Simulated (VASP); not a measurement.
# RbScS2 (P1) in VASP: a series of runs

Runs on RbScS2. Level: r2SCAN. Tasks: single point.

Program: VASP 6.6.1. These are calculated values, not measurements. Logs are shortened: lines on timing, memory, paths and dates and some standing lists are left out, and cuts for length are marked.

## 1. The cell of the first run

The typed cell holds 4 atoms: a = 7.903 Å, b = 7.903 Å, c = 7.903 Å, α = 28.20°, β = 28.20°, γ = 28.20°.

## 2. Single point, r2SCAN

POSCAR

```
RbScS2
1.0
    1.9254751242      1.1116735813      7.5841335498
   -1.9254751242      1.1116735813      7.5841335498
    0.0000000000     -2.2233471626      7.5841335498
Rb Sc S
1 1 2
Direct
   -0.0070262472     -0.0060550583      0.0086958342
    0.5452795497      0.4970176954      0.4575989429
    0.2279653117      0.2291811155      0.2260873220
    0.7272725237      0.7911429931      0.8101872014
```

INCAR.step1

```
PREC = Accurate
ENCUT = 520
ISMEAR = -1
SIGMA = 0.069
LREAL = F
LASPH = T
NELM = 100
NBANDS = 24
GGA = PE
ALGO = Normal
EDIFF = 1E-4
LWAVE = T
LCHARG = F
```

INCAR.step2

```
PREC = Accurate
ENCUT = 520
EDIFF = 1E-6
ISMEAR = -1
SIGMA = 0.069
LREAL = F
LASPH = T
NELM = 100
ALGO = Normal
ISIF = 2
LWAVE = F
LCHARG = T
METAGGA = R2SCAN
LMIXTAU = T
LELF = T
LVHAR = T
NBANDS = 24
ISTART = 1
```

KPOINTS

```
regular mesh
0
Gamma
  4 4 4
```

Potentials or basis: VASP PAW PBE potentials, release 64 (Rb_sv, Sc_sv, S).

The run is started by

```bash
$ cat potpaw_PBE.64/Rb_sv/POTCAR potpaw_PBE.64/Sc_sv/POTCAR potpaw_PBE.64/S/POTCAR > POTCAR
$ cp INCAR.step1 INCAR
$ mpirun -np 1 vasp_std > vasp.out
$ cp INCAR.step2 INCAR
$ mpirun -np 1 vasp_std > vasp.out
```

OUTCAR:

```text
PREC = Accurate
   ENCUT = 520
   EDIFF = 1E-6
   ISMEAR = -1
   LREAL = F
   LASPH = T
   NELM = 100
   ISIF = 2
   METAGGA = R2SCAN
   ISTART = 1

 ion  position               nearest neighbor table
   1  0.993  0.994  0.009-   3 3.24   3 3.24   4 3.27   3 3.28   4 3.41   4 3.42   2 4.28   2 4.34
                             2 4.38   2 4.43   2 4.46   2 4.52
   2  0.545  0.497  0.458-   4 2.37   3 2.50   4 2.55   3 2.64   3 2.74   4 2.85   1 4.28   1 4.34
                             1 4.38   1 4.43   1 4.46   1 4.52
   3  0.228  0.229  0.226-   2 2.50   2 2.64   2 2.74   1 3.24   1 3.24   1 3.28
   4  0.727  0.791  0.810-   2 2.37   2 2.55   2 2.85   1 3.27   1 3.41   1 3.42

  LATTYP: Found a trigonal (rhomboedric) cell.
 ALAT       =     7.9033128691
 COS(alpha) =     0.8812899547

  Lattice vectors:

 A1 = (   1.9254751242,   1.1116735813,   7.5841335498)
 A2 = (  -1.9254751242,   1.1116735813,   7.5841335498)
 A3 = (   0.0000000000,  -2.2233471626,   7.5841335498)

Analysis of symmetry for initial positions (statically):
=====================================================================
 Subroutine PRICEL returns:
 Original cell was already a primitive cell.

 Routine SETGRP: Setting up the symmetry group for a
 trigonal (rhombohedral) supercell.

 Subroutine GETGRP returns: Found  1 space group operations
 (whereof  1 operations were pure point group operations)
 out of a pool of 12 trial point group operations.

The static configuration has the point symmetry C_1 .

Analysis of symmetry for dynamics (positions and initial velocities):
=====================================================================
 Subroutine PRICEL returns:
 Original cell was already a primitive cell.

 Routine SETGRP: Setting up the symmetry group for a
 trigonal (rhombohedral) supercell.

 Subroutine GETGRP returns: Found  1 space group operations
 (whereof  1 operations were pure point group operations)
 out of a pool of 12 trial point group operations.

The dynamic configuration has the point symmetry C_1 .

 Subroutine INISYM returns: Found  1 space group operations
 (whereof  1 operations are pure point group operations),
 and found     1 'primitive' translations

----------------------------------------------------------------------------------------

                                     Primitive cell

  volume of cell :      97.4030

  direct lattice vectors                    reciprocal lattice vectors
     1.925475124  1.111673581  7.584133550     0.259676167  0.149924105  0.043951406
    -1.925475124  1.111673581  7.584133550    -0.259676167  0.149924105  0.043951406
     0.000000000 -2.223347163  7.584133550     0.000000000 -0.299848210  0.043951406

  length of vectors
     7.903312869  7.903312869  7.903312869     0.303052265  0.303052265  0.303052265

  position of ions in fractional coordinates (direct lattice)
     0.992973753  0.993944942  0.008695834
     0.545279550  0.497017695  0.457598943
     0.227965312  0.229181115  0.226087322
     0.727272524  0.791142993  0.810187201

  ion indices of the primitive-cell ions
   primitive index   ion index
                 1           1
                 2           2
                 3           3
                 4           4

----------------------------------------------------------------------------------------

 KPOINTS: regular mesh

Automatic generation of k-mesh.
 Grid dimensions read from file:
 generate k-points for:    4    4    4

 Generating k-lattice:

  Cartesian coordinates                     Fractional coordinates (reciprocal lattice)
     0.064919042  0.037481026  0.010987852     0.250000000 -0.000000000  0.000000000
    -0.064919042  0.037481026  0.010987852    -0.000000000  0.250000000  0.000000000
     0.000000000 -0.074962052  0.010987852     0.000000000  0.000000000  0.250000000

  Length of vectors
     0.075763066  0.075763066  0.075763066

  Shift w.r.t. Gamma in fractional coordinates (k-lattice)
     0.000000000  0.000000000  0.000000000

 Subroutine IBZKPT returns following result:
 ===========================================

 Found     36 irreducible k-points:

 Following reciprocal coordinates:
            Coordinates               Weight
  0.000000  0.000000  0.000000      1.000000
  0.250000  0.000000  0.000000      2.000000
  0.000000  0.250000  0.000000      2.000000
  0.000000  0.000000  0.250000      2.000000
  0.500000  0.000000  0.000000      1.000000
  0.000000  0.500000  0.000000      1.000000
[... 16 lines left out ...]
  0.250000  0.250000  0.250000      2.000000
  0.500000  0.250000  0.250000      2.000000
 [... further k-points ...]
   k-points           NKPTS =     36   k-points in BZ     NKDIM =     36   number of bands    NBANDS=     24
   number of dos      NEDOS =    301   number of ions     NIONS =      4
   total plane-waves  NPLWV = 216000
   dimension x,y,z NGX =    60 NGY =   60 NGZ =   60
   dimension x,y,z NGXF=   120 NGYF=  120 NGZF=  120
   ions per type =               1   1   2
   NGX,Y,Z   is equivalent  to a cutoff of  12.62, 12.62, 12.62 a.u.
   NGXF,Y,Z  is equivalent  to a cutoff of  25.24, 25.24, 25.24 a.u.
 SYSTEM =  unknown system
   PREC   = accura    normal or accurate (medium, high low for compatibility)
   ISTART =      1    job   : 0-new  1-cont  2-samecut
   ICHARG =      0    charge: 1-file 2-atom 10-const
   ISPIN  =      1    spin polarized calculation?
   LNONCOLLINEAR =      F non collinear calculations
   LSORBIT =      F    spin-orbit coupling
   LASPH  =      T    aspherical Exc in radial PAW
   ENCUT  =  520.0 eV  38.22 Ry    6.18 a.u.  14.69 14.69 14.69*2*pi/ulx,y,z
   NELM   =    100;   NELMIN=  2; NELMDL=  0     # of ELM steps
   EDIFF  = 0.1E-05   stopping-criterion for ELM
   LREAL  =      F    real-space projection
   EDIFFG = 0.1E-04   stopping-criterion for IOM
   NSW    =      0    number of steps for IOM
   IBRION =     -1    ionic relax: 0-MD 1-quasi-New 2-CG
   NFREE  =      0    steps in history (QN), initial steepest desc. (CG)
   ISIF   =      2    stress and relaxation
   ISYM   =      2    0-nonsym 1-usesym 2-fastsym
   POTIM  = 0.5000    time-step for ionic-motion
   TEBEG  =    0.0;   TEEND  =   0.0 temperature during run
   PSTRESS=    0.0 pullay stress
   NELECT =      32.0000    total number of electrons
   NUPDOWN=      -1.0000    fix difference up-down
   EMIN   =  10.00;   EMAX   =-10.00  energy-range for DOS
   EFERMI =   0.00;   METHOD = LEGACY
   ISMEAR =    -1;   SIGMA  =   0.07  broadening in eV -4-tet -1-fermi 0-gaus
   EFERMI_NEDOS =   21; number of points for ismear=-14 and -15
   IALGO  =     38    algorithm
   IMIX   =      4    mixing-type and parameters
     AMIX     =   0.40;   BMIX     =  1.00
     AMIX_MAG =   1.60;   BMIX_MAG =  1.00
  volume/ion in A,a.u.               =      24.35       164.33
  Fermi-wavevector in a.u.,A,eV,Ry     =   1.129624  2.134680 17.361728  1.276051
  Thomas-Fermi vector in A             =   2.266318
   LORBIT       =      0    0 simple, 1 ext, 2 COOP (PROOUT), +10 PAW based schemes
   METAGGA = R2SCAN    functional components
   LHFCALC =     F    Hartree Fock is set to
   AEXX    =    0.0000 exact exchange contribution
   IVDW    =     0    specifies the selected vdW correction
   LEPSILON=     F    determine dielectric tensor
   LRPA    =     F    only Hartree local field effects (RPA)
 non-spin polarized calculation
  energy-cutoff  :      520.00
  volume of cell :       97.40
 maximum number of plane-waves:      2640
 NGX is ok and might be reduce to    60
   NGX = 29   NGY = 29   NGZ = 29

 number of electron      32.0000001 magnetization

 Free energy of the ion-electron system (eV)
  ---------------------------------------------------
  ext. energy  EPLUGINS =         0.00000000
  ---------------------------------------------------
  free energy    TOTEN  =       -49.01720349 eV

  energy without entropy =      -49.01720348  energy(sigma->0) =      -49.01720348

 E-fermi :   3.4951     XC(G=0):  -9.6100

 val. band max:        2.2786702813   @ k =   0.0000   0.0000   0.0000
 cond. band min:       4.6540335193   @ k =   0.5000   0.5000   0.0000
 fundamental gap:      2.3753632379
 Fermi energy:         3.4950719452

 k-point     1 :       0.0000    0.0000    0.0000
  band No.  band energies     occupation
      1     -48.3652      2.00000
      2     -26.0518      2.00000
      3     -25.9883      2.00000
      4     -25.9716      2.00000
      5     -24.9691      2.00000
      6     -10.0905      2.00000
[... 16 lines left out ...]
     23       8.8082      0.00000
     24       9.0714      0.00000

 k-point     2 :       0.2500    0.0000    0.0000
  band No.  band energies     occupation
      1     -48.3626      2.00000
      2     -26.0448      2.00000
      3     -26.0249      2.00000
      4     -25.9814      2.00000
      5     -24.9246      2.00000
      6      -9.7996      2.00000
[... 16 lines left out ...]
     23       8.4353      0.00000
     24      10.2114      0.00000

 k-point     3 :       0.0000    0.2500    0.0000
  band No.  band energies     occupation
      1     -48.3624      2.00000
      2     -26.0435      2.00000
      3     -26.0148      2.00000
      4     -25.9967      2.00000
      5     -24.9247      2.00000
      6      -9.7672      2.00000
[... 16 lines left out ...]
     23       8.5214      0.00000
     24      10.1007      0.00000

 k-point     4 :       0.0000    0.0000    0.2500
  band No.  band energies     occupation
      1     -48.3624      2.00000
      2     -26.0433      2.00000
      3     -26.0253      2.00000
      4     -25.9866      2.00000
      5     -24.9247      2.00000
      6      -9.7574      2.00000
[... 16 lines left out ...]
     23       8.4511      0.00000
     24      10.0995      0.00000

 k-point     5 :       0.5000    0.0000    0.0000
  band No.  band energies     occupation
      1     -48.3599      2.00000
      2     -26.0659      2.00000
      3     -26.0340      2.00000
      4     -25.9903      2.00000
      5     -24.8794      2.00000
      6      -9.6525      2.00000
[... 16 lines left out ...]
     23       8.9959      0.00000
     24      10.1710      0.00000

 k-point     6 :       0.0000    0.5000    0.0000
  band No.  band energies     occupation
      1     -48.3597      2.00000
      2     -26.0593      2.00000
      3     -26.0320      2.00000
      4     -26.0065      2.00000
      5     -24.8795      2.00000
      6      -9.6006      2.00000
[... 16 lines left out ...]
     23       9.0492      0.00000
     24      10.0406      0.00000
[... 379 lines left out ...]
 k-point    21 :       0.5000    0.0000    0.5000
  band No.  band energies     occupation
      1     -48.3596      2.00000
      2     -26.0593      2.00000
      3     -26.0320      2.00000
      4     -26.0065      2.00000
      5     -24.8796      2.00000
      6      -9.5894      2.00000
[... 16 lines left out ...]
     23       9.0119      0.00000
     24       9.1567      0.00000

 k-point    22 :       0.0000    0.5000    0.5000
  band No.  band energies     occupation
      1     -48.3599      2.00000
      2     -26.0659      2.00000
      3     -26.0339      2.00000
      4     -25.9903      2.00000
      5     -24.8794      2.00000
      6      -9.5718      2.00000
[... 16 lines left out ...]
     23       8.7754      0.00000
     24       9.1798      0.00000

 k-point    23 :       0.2500    0.2500    0.2500
  band No.  band energies     occupation
      1     -48.3652      2.00000
      2     -26.0519      2.00000
      3     -25.9882      2.00000
      4     -25.9716      2.00000
      5     -24.9690      2.00000
      6     -10.2490      2.00000
[... 16 lines left out ...]
     23       8.6137      0.00000
     24       9.4707      0.00000

 k-point    24 :       0.5000    0.2500    0.2500
  band No.  band energies     occupation
      1     -48.3626      2.00000
      2     -26.0449      2.00000
      3     -26.0249      2.00000
      4     -25.9814      2.00000
      5     -24.9245      2.00000
      6      -9.8685      2.00000
[... 16 lines left out ...]
     23       8.7872      0.00000
     24       9.7068      0.00000

 [... further k-points ...]
[... 5 lines left out ...]
  --------------------------------------------------------------------------------------
  -------------------------------------------------------------------------------------
  Total        1.0334499      2.0181935      1.5489227     -0.1271190     -1.0567547     -0.1203142
  in kB       16.9991658     33.1971625     25.4781506     -2.0909736    -17.3825049     -1.9790421
  external PRESSURE =      25.2248263 kB  Pullay stress =       0.0000000 kB

 VOLUME and BASIS-vectors are now :
 -----------------------------------------------------------------------------
  energy-cutoff  :      520.00
  volume of cell :       97.40
      direct lattice vectors                 reciprocal lattice vectors
     1.925475124  1.111673581  7.584133550     0.259676167  0.149924105  0.043951406
    -1.925475124  1.111673581  7.584133550    -0.259676167  0.149924105  0.043951406
     0.000000000 -2.223347163  7.584133550     0.000000000 -0.299848210  0.043951406

 POSITION                                       TOTAL-FORCE (eV/Angst)
 -----------------------------------------------------------------------------------
     -0.00187      2.18947     15.13501        -0.062765     -0.005317      0.119981
      0.09293      0.14129     11.37541        -0.525029     -1.207367      0.807428
     -0.00234      0.00553      5.18174         0.136927      0.084123      0.331248
     -0.12298     -0.11334     17.66043         0.450867      1.128560     -1.258657
 -----------------------------------------------------------------------------------
    total drift:                               -0.000261     -0.000267      0.000110

  FREE ENERGIE OF THE ION-ELECTRON SYSTEM (eV)
  ---------------------------------------------------
  free  energy   TOTEN  =       -49.0172034875 eV

  energy  without entropy=      -49.0172034807  energy(sigma->0) =      -49.01720348
```

Wall time 13 min (1 thread of AMD EPYC 9R45 (Zen 5), shared host); peak memory 0.56 GiB.

Results:

```
Free energy            : -49.0172 eV
Pressure               : 2.5 GPa
Largest force          : 1.750 eV/Å
Band gap on the k mesh : 2.38 eV (least direct gap 3.00 eV)
```

Forces on the atoms (eV/Å):
```
Rb  -0.063 -0.005  0.120
Sc  -0.525 -1.207  0.807
S    0.137  0.084  0.331
S    0.451  1.129 -1.259
```

Levels at points of the mesh, in eV from the valence-band top:
| k point | band 13 | band 14 | band 15 | band 16 | band 17 | band 18 | band 19 | band 20 |
| --- | --- | --- | --- | --- | --- | --- | --- | --- |
| (0.00, 0.00, 0.00) | -1.69 | -0.26 | -0.06 | 0.00 | 3.14 | 3.22 | 3.41 | 4.17 |
| (0.50, 0.00, 0.00) | -1.77 | -1.49 | -1.13 | -0.95 | 2.89 | 4.06 | 4.14 | 4.43 |
| (0.00, 0.50, 0.00) | -1.63 | -1.41 | -1.10 | -0.99 | 2.82 | 3.92 | 4.12 | 4.24 |
| (0.00, 0.00, 0.50) | -1.59 | -1.33 | -1.27 | -1.00 | 2.71 | 3.91 | 4.11 | 4.42 |
| (0.50, 0.50, 0.00) | -1.68 | -1.39 | -1.10 | -0.91 | 2.38 | 3.89 | 4.12 | 4.99 |
| (0.50, 0.00, 0.50) | -1.70 | -1.42 | -1.06 | -0.85 | 2.48 | 3.93 | 4.13 | 4.75 |
| (0.00, 0.50, 0.50) | -1.81 | -1.78 | -0.92 | -0.74 | 2.54 | 4.05 | 4.16 | 4.98 |
| (0.50, 0.50, 0.50) | -1.72 | -0.92 | -0.13 | -0.08 | 3.21 | 3.33 | 3.72 | 3.99 |

Caveat: the k points lie up to 0.48 Å⁻¹ apart; the atoms stand as in a frame of molecular dynamics; the PAW data sets were made with another functional, which shifts forces and pressure a little.

(Continued in part 2 of 2.)
